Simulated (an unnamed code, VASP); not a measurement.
# Cu3N: VASP beside the unnamed code

Wanted: the spread between two codes on one cell, functional and k mesh. The cell is taken from a series of runs on this material, whose earlier steps may have relaxed, scaled, displaced or heated it; both programs get it as it stands.

Program: the unnamed code. Level of theory: plane waves, with VASP 6.6.1 beside it; PBEsol. Results are calculated unless marked as measured.

### Step 1. The structure

The structure is cubic, space group Pm-3m (No. 221). The conventional cell has a = 3.765 Å, b = 3.765 Å, c = 3.765 Å, α = 90.00°, β = 90.00°, γ = 90.00°. Nearest to Cu lie 2 N at 1.88 Å. Nearest to N lie 6 Cu at 1.88 Å. Farther neighbours and most contacts between anions are not listed.

### Step 2. VASP: relaxation of cell and atoms, PBEsol, pair 1

The relaxed volume is the usual yardstick between codes: in a stiff, nearly cubic crystal its relative difference is about their pressure difference at one cell divided by the bulk modulus.

Lines of VASP's logs that name or quote its potential files are left out.

Contents of INCAR:

```
SYSTEM = Cu3N
PREC = Accurate
ENCUT = 600
EDIFF = 1E-07
NELM = 120
ISMEAR = 1
SIGMA = 0.2
LREAL = .FALSE.
ALGO = Normal
GGA = PS
NBANDS = 25
LASPH = .TRUE.
LORBIT = 11
LWAVE = .FALSE.
LCHARG = .FALSE.
ISIF = 3
IBRION = 2
NSW = 80
EDIFFG = -0.005
GGA_COMPAT = .FALSE.
NELMIN = 4
KPAR = 2
```

Contents of POSCAR:

```
Cu3N
1.0
    3.7648710000      0.0000000000      0.0000000000
    0.0000000000      3.7648710000      0.0000000000
    0.0000000000      0.0000000000      3.7648710000
Cu N
3 1
Direct
    0.4999998672      0.0000000000      0.0000000000
    0.0000000000      0.4999998672      0.0000000000
    0.0000000000      0.0000000000      0.4999998672
    0.0000000000      0.0000000000      0.0000000000
```

Contents of KPOINTS:

```
Automatic mesh
0
Gamma
12 12 12
0 0 0
```

Potentials, in the order of the species: Cu and N (PBE family, release 64).

The run is started by

```bash
mpirun -np 2 vasp_std
```

Numbers of over 12 decimals in the logs are rounded to 6 here.

Log:

```text
[banner, memory and clock lines left out]
running    2 mpi-ranks, on    1 nodes
 distrk:  each k-point on    1 cores,    2 groups
 distr:  one band on    1 cores,    1 groups

 POSCAR found type information on POSCAR CuN
 POSCAR found :  2 types and       4 ions
|                                                                             |
|               ----> ADVICE to this user running VASP <----                  |
|                                                                             |
|     You enforced a specific xc type in the INCAR file but a different       |
|     [... a line on the potential file left out ...]
|     I HOPE YOU KNOW WHAT YOU ARE DOING!                                     |
|                                                                             |

 LDA part: xc-table for (Slater+PW92), standard interpolation
 POSCAR, INCAR and KPOINTS ok, starting setup
 FFT: planning ... GRIDC
 FFT: planning ... GRID_SOFT
 FFT: planning ... GRID
 WAVECAR not read
 entering main loop
       N       E                     dE             d eps       ncg     rms          rms(c)
DAV:   1     0.303695390314E+03    0.30370E+03   -0.19269E+04  4224   0.269E+03
DAV:   2     0.118135591469E+02   -0.29188E+03   -0.28108E+03  4204   0.409E+02
DAV:   3    -0.240119157140E+02   -0.35825E+02   -0.34462E+02  5757   0.175E+02
DAV:   4    -0.253980439531E+02   -0.13861E+01   -0.13744E+01  6100   0.368E+01
DAV:   5    -0.254105498289E+02   -0.12506E-01   -0.12500E-01  5924   0.365E+00    0.166E+01
DAV:   6    -0.230456629932E+02    0.23649E+01   -0.46451E+01  5473   0.157E+02    0.105E+01
DAV:   7    -0.204524242856E+02    0.25932E+01   -0.11274E+01  5043   0.856E+01    0.258E+00
DAV:   8    -0.204721182623E+02   -0.19694E-01   -0.76921E-01  5678   0.737E+00    0.148E+00
DAV:   9    -0.204415352446E+02    0.30583E-01   -0.39011E-02  5685   0.287E+00    0.303E-01
DAV:  10    -0.204407047218E+02    0.83052E-03   -0.10061E-02  5895   0.171E+00    0.124E-01
DAV:  11    -0.204404449054E+02    0.25982E-03   -0.15251E-03  6449   0.781E-01    0.456E-02
DAV:  12    -0.204404089412E+02    0.35964E-04   -0.19576E-04  6841   0.178E-01    0.127E-02
DAV:  13    -0.204404105485E+02   -0.16073E-05   -0.25975E-05  5620   0.440E-02    0.567E-03
DAV:  14    -0.204404103574E+02    0.19103E-06   -0.24961E-06  5705   0.149E-02    0.279E-03
DAV:  15    -0.204404101418E+02    0.21563E-06   -0.84080E-07  5416   0.177E-02    0.133E-03
DAV:  16    -0.204404101665E+02   -0.24662E-07   -0.54176E-08  2450   0.433E-03
   1 F= -.20440410E+02 E0= -.20440749E+02  d E =-.204404E+02
 curvature:   0.00 expect dE= 0.000E+00 dE for cont linesearch  0.000E+00
 trial: gam= 0.00000 g(F)=  0.000E+00 g(S)=  0.144E-02 ort = 0.000E+00 (trialstep = 0.100E+01)
 search vector abs. value=  0.144E-02
 bond charge predicted
       N       E                     dE             d eps       ncg     rms          rms(c)
DAV:   1    -0.204803799387E+02   -0.39970E-01   -0.57650E-01  4376   0.158E+01    0.161E+00
DAV:   2    -0.204570872885E+02    0.23293E-01   -0.35302E-01  4567   0.138E+01    0.737E-01
DAV:   3    -0.204419124609E+02    0.15175E-01   -0.68266E-02  4522   0.651E+00    0.261E-01
DAV:   4    -0.204410365691E+02    0.87589E-03   -0.12673E-03  6197   0.587E-01    0.130E-01
DAV:   5    -0.204407241573E+02    0.31241E-03   -0.29771E-04  7013   0.429E-01    0.237E-02
DAV:   6    -0.204407114358E+02    0.12722E-04   -0.89538E-05  6313   0.129E-01    0.477E-03
DAV:   7    -0.204407122625E+02   -0.82667E-06   -0.67407E-06  4869   0.196E-02    0.369E-03
DAV:   8    -0.204407127819E+02   -0.51946E-06   -0.28183E-07  4345   0.874E-03    0.839E-04
DAV:   9    -0.204407128299E+02   -0.47955E-07   -0.52434E-08  2273   0.538E-03
   2 F= -.20440713E+02 E0= -.20441082E+02  d E =-.302663E-03
 trial-energy change:   -0.000303  1 .order   -0.000290   -0.001438    0.000857
 step:   0.6340(harm=  0.6265)  dis= 0.00000  next Energy=   -20.440869 (dE=-0.459E-03)
 bond charge predicted
       N       E                     dE             d eps       ncg     rms          rms(c)
DAV:   1    -0.204462471565E+02   -0.55344E-02   -0.76853E-02  4390   0.574E+00    0.598E-01
DAV:   2    -0.204432788648E+02    0.29683E-02   -0.49448E-02  4572   0.515E+00    0.284E-01
DAV:   3    -0.204410197063E+02    0.22592E-02   -0.98071E-03  4539   0.247E+00    0.916E-02
DAV:   4    -0.204409133530E+02    0.10635E-03   -0.17247E-04  6136   0.184E-01    0.492E-02
DAV:   5    -0.204408705165E+02    0.42837E-04   -0.44957E-05  6986   0.173E-01    0.966E-03
DAV:   6    -0.204408682757E+02    0.22408E-05   -0.13684E-05  6281   0.577E-02    0.168E-03
DAV:   7    -0.204408682266E+02    0.49007E-07   -0.11325E-06  4357   0.899E-03    0.134E-03
DAV:   8    -0.204408680239E+02    0.20276E-06   -0.34856E-08  2394   0.337E-03    0.385E-04
DAV:   9    -0.204408679856E+02    0.38300E-07   -0.20960E-08  2143   0.315E-03
   3 F= -.20440868E+02 E0= -.20441226E+02  d E =-.457819E-03
 curvature:  -0.31 expect dE=-0.770E-07 dE for cont linesearch -0.770E-07
 trial: gam=-0.01291 g(F)=  0.179E-48 g(S)=  0.246E-06 ort = 0.188E-04 (trialstep = 0.927E+00)
 search vector abs. value=  0.142E-09
 reached required accuracy - stopping structural energy minimisation
```

From OUTCAR (step 2):

```text
ion  position               nearest neighbor table
   1  0.500  0.000  0.000-   4 1.88   4 1.88   3 2.66   2 2.66   2 2.66   3 2.66   3 2.66   2 2.66
                             2 2.66   3 2.66
   2  0.000  0.500  0.000-   4 1.88   4 1.88   3 2.66   1 2.66   1 2.66   3 2.66   3 2.66   1 2.66
                             1 2.66   3 2.66
   3  0.000  0.000  0.500-   4 1.88   4 1.88   2 2.66   1 2.66   1 2.66   2 2.66   2 2.66   1 2.66
                             1 2.66   2 2.66
   4  0.000  0.000  0.000-   1 1.88   2 1.88   3 1.88   3 1.88   2 1.88   1 1.88

  LATTYP: Found a simple cubic cell.
 ALAT       =     3.7648710000

 Subroutine GETGRP returns: Found 48 space group operations
 (whereof 48 operations were pure point group operations)

The static configuration has the point symmetry O_h .

 Found     84 irreducible k-points:

   k-points           NKPTS =     84   k-points in BZ     NKDIM =     84   number of bands    NBANDS=     25

   dimension x,y,z NGX =    30 NGY =   30 NGZ =   30
   dimension x,y,z NGXF=    60 NGYF=   60 NGZF=   60

   ENCUT  =  600.0 eV  44.10 Ry    6.64 a.u.   7.52  7.52  7.52*2*pi/ulx,y,z

   NELECT =      38.0000    total number of electrons

 k-points in reciprocal lattice and weights: Automatic mesh
   0.00000000  0.00000000  0.00000000       0.001
   0.08333333  0.00000000  0.00000000       0.003
   0.16666667  0.00000000  0.00000000       0.003
   0.25000000  0.00000000  0.00000000       0.003
   0.33333333  0.00000000  0.00000000       0.003
   0.41666667  0.00000000  0.00000000       0.003
   0.50000000  0.00000000  0.00000000       0.002
   0.08333333  0.08333333  0.00000000       0.007
   0.16666667  0.08333333  0.00000000       0.014
[...]
0.50000000  0.50000000  0.41666667       0.003
   0.50000000  0.50000000  0.50000000       0.001

 average (electrostatic) potential at core
       1 -66.0181       2 -66.0181       3 -66.0181       4 -64.8239

 E-fermi :   5.1572

 k-point     1 :       0.0000    0.0000    0.0000
  band No.  band energies     occupation
    ...
     15       2.6740      2.00000
     16       3.2241      2.00000
     17       3.2241      2.00000
     18       3.2241      2.00000
     19       3.2698      2.00000
     20       6.2140     -0.00000
     21      10.5183      0.00000
     22      10.5183      0.00000
     23      11.7501      0.00000
     24      11.7501      0.00000
    ...

 k-point     2 :       0.0833    0.0000    0.0000
  band No.  band energies     occupation
    ...
     15       2.6747      2.00000
     16       3.2242      2.00000
     17       3.2443      2.00000
     18       3.2443      2.00000
     19       3.2516      2.00000
     20       6.2965     -0.00000
     21      10.0847      0.00000
     22      10.5606      0.00000
     23      11.7849      0.00000
     24      11.7849      0.00000
    ...

 k-point     3 :       0.1667    0.0000    0.0000
  band No.  band energies     occupation
    ...
     15       2.7386      2.00000
     16       3.1979      2.00000
     17       3.2243      2.00000
     18       3.3055      2.00000
     19       3.3055      2.00000
     20       6.5029     -0.00000
     21       9.4177      0.00000
     22      10.6903      0.00000
     23      11.8831      0.00000
     24      11.8831      0.00000
    ...

  Total        0.0026075      0.0026075      0.0026075      0.0000000     -0.0000000      0.0000000
  in kB        0.0779287      0.0779287      0.0779287      0.0000000     -0.0000000      0.0000000
  external PRESSURE =       0.0779287 kB  Pullay stress =       0.0000000 kB

  energy-cutoff  :      600.00
  volume of cell :       53.61
      direct lattice vectors                 reciprocal lattice vectors
     3.770609424 -0.000000000  0.000000000     0.265209118  0.000000000  0.000000000
    -0.000000000  3.770609424  0.000000000     0.000000000  0.265209118  0.000000000
    -0.000000000 -0.000000000  3.770609424    -0.000000000 -0.000000000  0.265209118

 POSITION                                       TOTAL-FORCE (eV/Angst)
 -----------------------------------------------------------------------------------
      1.88530     -0.00000      0.00000         0.000000      0.000000      0.000000
     -0.00000      1.88530      0.00000        -0.000000      0.000000      0.000000
     -0.00000     -0.00000      1.88530        -0.000000     -0.000000      0.000000
      0.00000      0.00000      0.00000         0.000000      0.000000      0.000000
 -----------------------------------------------------------------------------------
    total drift:                               -0.000042     -0.000042     -0.000042

  FREE ENERGIE OF THE ION-ELECTRON SYSTEM (eV)
  ---------------------------------------------------
  free  energy   TOTEN  =       -20.4408679856 eV

  energy  without entropy=      -20.4419421336  energy(sigma->0) =      -20.44122603

 reached required accuracy - stopping structural energy minimisation

 total charge
# of ion       s       p       d       tot
------------------------------------------
    1        0.437   0.412   9.224  10.073
    2        0.437   0.412   9.224  10.073
    3        0.437   0.412   9.224  10.073
    4        1.193   2.524   0.000   3.718
--------------------------------------------------
tot          2.506   3.759  27.672  33.937

[... 3 further parts left out ...]
```

CONTCAR:

```
Cu3N
   1.00000000000000
     3.7706094235743399   -0.0000000000000000    0.0000000000000000
    -0.0000000000000000    3.7706094235743399    0.0000000000000000
    -0.0000000000000000   -0.0000000000000000    3.7706094235743399
  Cu              N
     3     1
Direct
     0.4999998672000032    0.0000000000000000    0.0000000000000000
     0.0000000000000000    0.4999998672000032    0.0000000000000000
     0.0000000000000000    0.0000000000000000    0.4999998672000032
     0.0000000000000000    0.0000000000000000    0.0000000000000000
```

This run has no spin polarisation, so a moment on Cu, if there is one, isn't seen. The gap is under twice the smearing width, so the edge states are partly filled and the run can't tell a small gap from a semimetal. The PAW data sets were made with PBE, which is usual practice but a small mismatch for other functionals. Methfessel-Paxton smearing is not meant for a cell with a gap.

(Continued in part 2 of 2.)

[Lines on the potential files, build, host, timing and source positions are cut from VASP's logs without a mark.]

[Logs are printed without paths, hosts, clocks, repeated set-up lines and the standing remarks that a program may print on its own settings, such as how far it seeks lower states.]

[Hosts, paths, dates, database ids (printed as entryN), source tags and the programs' standing remarks are cut or masked in the printed files.]

[VASP runs that did not converge can be left out without a line of their own.]
